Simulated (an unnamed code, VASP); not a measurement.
# CrB in two plane-wave programs, part 2 of 2

Wanted: the spread between two codes on one cell, functional and k mesh.  The cell is taken from a series of runs on this material, whose earlier steps may have relaxed or scaled it; both programs get it as it stands.

VASP 6.6.1 and the unnamed code.

So far. Step 2 (unnamed code: single point, PBEsol): The run ends at a pressure of -13.40 GPa, with forces up to 1.4 eV/Å.

### 3. VASP: single point, PBEsol (continued)

Level of this step: PBEsol, zero-moment start; plane waves and PAW (Cr_pv, B) (VASP).

Numbers of over 12 decimals in the logs are rounded to 6 here.

OUTCAR, selected parts (step 3):

```text
ion  position               nearest neighbor table
   1  0.844  0.127  0.243-   4 2.07   4 2.15   3 2.16   4 2.18   3 2.20   4 2.25   3 2.33   2 2.60
                             2 2.62   2 2.66   2 2.69   2 2.72   2 2.75
   2  0.158  0.853  0.750-   4 2.18   3 2.18   3 2.18   3 2.23   3 2.23   4 2.29   4 2.31   1 2.60
                             1 2.62   1 2.66   1 2.69   1 2.72   1 2.75
   3  0.557  0.433  0.250-   4 1.77   4 1.83   1 2.16   2 2.18   2 2.18   1 2.20   2 2.23   2 2.23
                             1 2.33
   4  0.441  0.581  0.762-   3 1.77   3 1.83   1 2.07   1 2.15   1 2.18   2 2.18   1 2.25   2 2.29
                             2 2.31

  LATTYP: Found a base centered orthorhombic cell.
 ALAT       =     2.9690000000
 B/A-ratio  =     2.6466823846
 C/A-ratio  =     0.9875378915

 Subroutine GETGRP returns: Found  1 space group operations
 (whereof  1 operations were pure point group operations)

The static configuration has the point symmetry C_1 .

 Found    260 irreducible k-points:

   k-points           NKPTS =    260   k-points in BZ     NKDIM =    260   number of bands    NBANDS=     23

   dimension x,y,z NGX =    28 NGY =   28 NGZ =   20
   dimension x,y,z NGXF=    56 NGYF=   56 NGZF=   40

   ENCUT  =  420.0 eV  30.87 Ry    5.56 a.u.   7.02  7.02  4.90*2*pi/ulx,y,z

   NELECT =      30.0000    total number of electrons

 k-points in reciprocal lattice and weights: Automatic mesh
   0.00000000  0.00000000  0.00000000       0.002
   0.12500000 -0.00000000  0.00000000       0.004
  -0.00000000  0.12500000  0.00000000       0.004
   0.25000000 -0.00000000  0.00000000       0.004
  -0.00000000  0.25000000  0.00000000       0.004
   0.37500000  0.00000000  0.00000000       0.004
   0.00000000  0.37500000  0.00000000       0.004
   0.50000000 -0.00000000  0.00000000       0.002
  -0.00000000  0.50000000  0.00000000       0.002
[...]
-0.37500000  0.37500000  0.50000000       0.004
   0.50000000  0.50000000  0.50000000       0.002

 average (electrostatic) potential at core
       1 -66.2523       2 -66.2009       3 -22.0987       4 -22.1124

 E-fermi :  10.5480

 spin component 1
 k-point     1 :       0.0000    0.0000    0.0000
  band No.  band energies     occupation
    ...
     12       7.5845      1.00000
     13       8.7972      1.00000
     14       9.7644      1.00000
     15      10.0525      0.99995
     16      10.5265      0.60596
     17      10.9247      0.00053
     18      11.1593      0.00000
     19      11.6530      0.00000
     20      14.3938      0.00000
     21      15.2991      0.00000
    ...

 k-point     2 :       0.1250   -0.0000    0.0000
  band No.  band energies     occupation
    ...
     12       7.7875      1.00000
     13       9.2702      1.00000
     14       9.3764      1.00000
     15       9.6440      1.00000
     16       9.9897      0.99999
     17      10.9652      0.00024
     18      11.6428      0.00000
     19      12.2835      0.00000
     20      14.0755      0.00000
     21      14.7882      0.00000
    ...

 k-point     3 :      -0.0000    0.1250    0.0000
  band No.  band energies     occupation
    ...
     12       7.7956      1.00000
     13       9.1631      1.00000
     14       9.3857      1.00000
     15       9.7875      1.00000
     16       9.9383      0.99999
     17      10.9839      0.00016
     18      11.7587      0.00000
     19      12.2463      0.00000
     20      14.0528      0.00000
     21      14.7736      0.00000
    ...

 k-point     4 :       0.2500   -0.0000    0.0000
  band No.  band energies     occupation
    ...
     12       7.9394      1.00000
     13       8.9741      1.00000
     14       9.4446      1.00000
     15       9.6010      1.00000
     16      10.0799      0.99991
     17      10.5684      0.39958
     18      11.7939      0.00000
     19      12.9217      0.00000
     20      13.4884      0.00000
     21      14.3566      0.00000
    ...

 k-point     5 :      -0.0000    0.2500    0.0000
  band No.  band energies     occupation
    ...
     12       7.7889      1.00000
     13       8.9211      1.00000
     14       9.3993      1.00000
     15       9.6325      1.00000
     16      10.3133      0.99095
     17      10.6001      0.26092
     18      11.8897      0.00000
     19      12.8319      0.00000
     20      13.5183      0.00000
     21      14.4365      0.00000
    ...

 k-point     6 :       0.3750    0.0000    0.0000
  band No.  band energies     occupation
    ...
     12       7.9324      1.00000
     13       8.6968      1.00000
     14       9.1313      1.00000
     15       9.9970      0.99998
     16      10.1364      0.99973
     17      10.9350      0.00044
     18      11.5584      0.00000
     19      12.0017      0.00000
     20      14.0448      0.00000
     21      14.2476      0.00000
    ...

  Total       -3.6274163     -2.5815729     -2.9545359      0.2598843      0.0048709      0.1473286
  in kB     -169.9228533   -120.9313158   -138.4024138     12.1740335      0.2281714      6.9014658
  external PRESSURE =    -143.0855276 kB  Pullay stress =       0.0000000 kB

  energy-cutoff  :      420.00
  volume of cell :       34.20
      direct lattice vectors                 reciprocal lattice vectors
     1.484500000 -3.929000000  0.000000000     0.336813742 -0.127258844  0.000000000
     1.484500000  3.929000000  0.000000000     0.336813742  0.127258844  0.000000000
     0.000000000  0.000000000  2.932000000     0.000000000  0.000000000  0.341064120

 POSITION                                       TOTAL-FORCE (eV/Angst)
 -----------------------------------------------------------------------------------
      1.44149     -2.82031      0.71262         0.813369      0.349913      0.549937
      1.50039      2.72814      2.19972        -0.201727      1.252703      0.020874
      1.46920     -0.48791      0.73341         0.046000     -0.590850      0.194053
      1.51758      0.55067      2.23467        -0.657642     -1.011767     -0.764864
 -----------------------------------------------------------------------------------
    total drift:                                0.000263      0.000814     -0.000272

  FREE ENERGIE OF THE ION-ELECTRON SYSTEM (eV)
  ---------------------------------------------------
  free  energy   TOTEN  =       -36.6770084142 eV

  energy  without entropy=      -36.6533930634  energy(sigma->0) =      -36.66520074

 total charge
# of ion       s       p       d       tot
------------------------------------------
    1        0.349   6.444   4.347  11.139
    2        0.338   6.418   4.306  11.062
    3        0.690   1.248   0.000   1.938
    4        0.699   1.261   0.000   1.960
--------------------------------------------------
tot          2.077  15.371   8.652  26.100

 magnetization (x)
# of ion       s       p       d       tot
------------------------------------------
    1        0.000   0.000  -0.000   0.000
    2        0.000   0.000   0.000   0.000
    3        0.000   0.000   0.000   0.000
    4       -0.000   0.000   0.000  -0.000
--------------------------------------------------
tot          0.000   0.000   0.000   0.000

[... 3 further parts left out ...]
```

This run allows spin, but its moments start at zero, where symmetry between the spins tends to hold them, although Cr can carry a moment.

### 4. Differences

Known differences besides the PAW data sets themselves: the data sets hold 34 valence electrons in the unnamed code (default PAW (the set named soft_2) files) and 30 in VASP; the unnamed code makes its cores anew for this functional, VASP keeps those of its PBE data sets. Total energies have different zeros and are not compared.

Both answers:

| quantity | unnamed code | VASP | difference |
| --- | --- | --- | --- |
| pressure (GPa) | -13.40 | -14.31 | +0.91 |

Forces (eV/Å; atoms numbered as in POSCAR):

| atom | unnamed code x, y, z | VASP x, y, z |
| --- | --- | --- |
| Cr1 | 0.816, 0.339, 0.550 | 0.813, 0.350, 0.550 |
| Cr2 | -0.204, 1.266, 0.022 | -0.202, 1.253, 0.021 |
| B3 | 0.047, -0.581, 0.189 | 0.046, -0.591, 0.194 |
| B4 | -0.659, -1.024, -0.761 | -0.658, -1.012, -0.765 |

The forces differ by 7.1 meV/Å r.m.s., which is 1.1 % of the r.m.s. force of 0.65 eV/Å (both taken over all components). The unnamed code's pressure holds a Pulay correction of 0.18 GPa; VASP's holds none.

### 5. What moves the difference

How far does this hang on the set-up? Further runs change one program's set-up at a time, as the table lists.

| run | r.m.s. force difference (% of the r.m.s. force) |
| --- | --- |
| as above | 1.1 |
| VASP with the data sets Cr_sv_GW and B_GW and a cutoff of 620 eV | 0.75 |
| VASP with the data sets Cr_pv and B_h and a cutoff of 1120 eV | 0.74 |

### 6. Summary of results

```
r.m.s. force difference (single point, PBEsol) : 1.1 % of the r.m.s. force
difference in pressure (single point, PBEsol)  : 0.91 GPa
```

**Reading.** The difference in pressure is 0.91 GPa (single point, PBEsol), within the 1 GPa picked in this series as the mark of a large difference. For single point, PBEsol: VASP with the data sets Cr_pv and B_h and a cutoff of 1120 eV cuts the r.m.s. force difference from 1.1 to 0.74 % of the r.m.s. force; whether that points to the cause isn't shown. Differences of this kind measure data sets and numerical settings, not the functional's error against experiment.

[Lines on the potential files, build, host, timing and source positions are cut from VASP's logs without a mark.]

[Logs are printed without paths, hosts, clocks, repeated set-up lines and the standing remarks that a program may print on its own settings, such as how far it seeks lower states.]

[Hosts, paths, dates, database ids (printed as entryN), source tags and the programs' standing remarks are cut or masked in the printed files.]
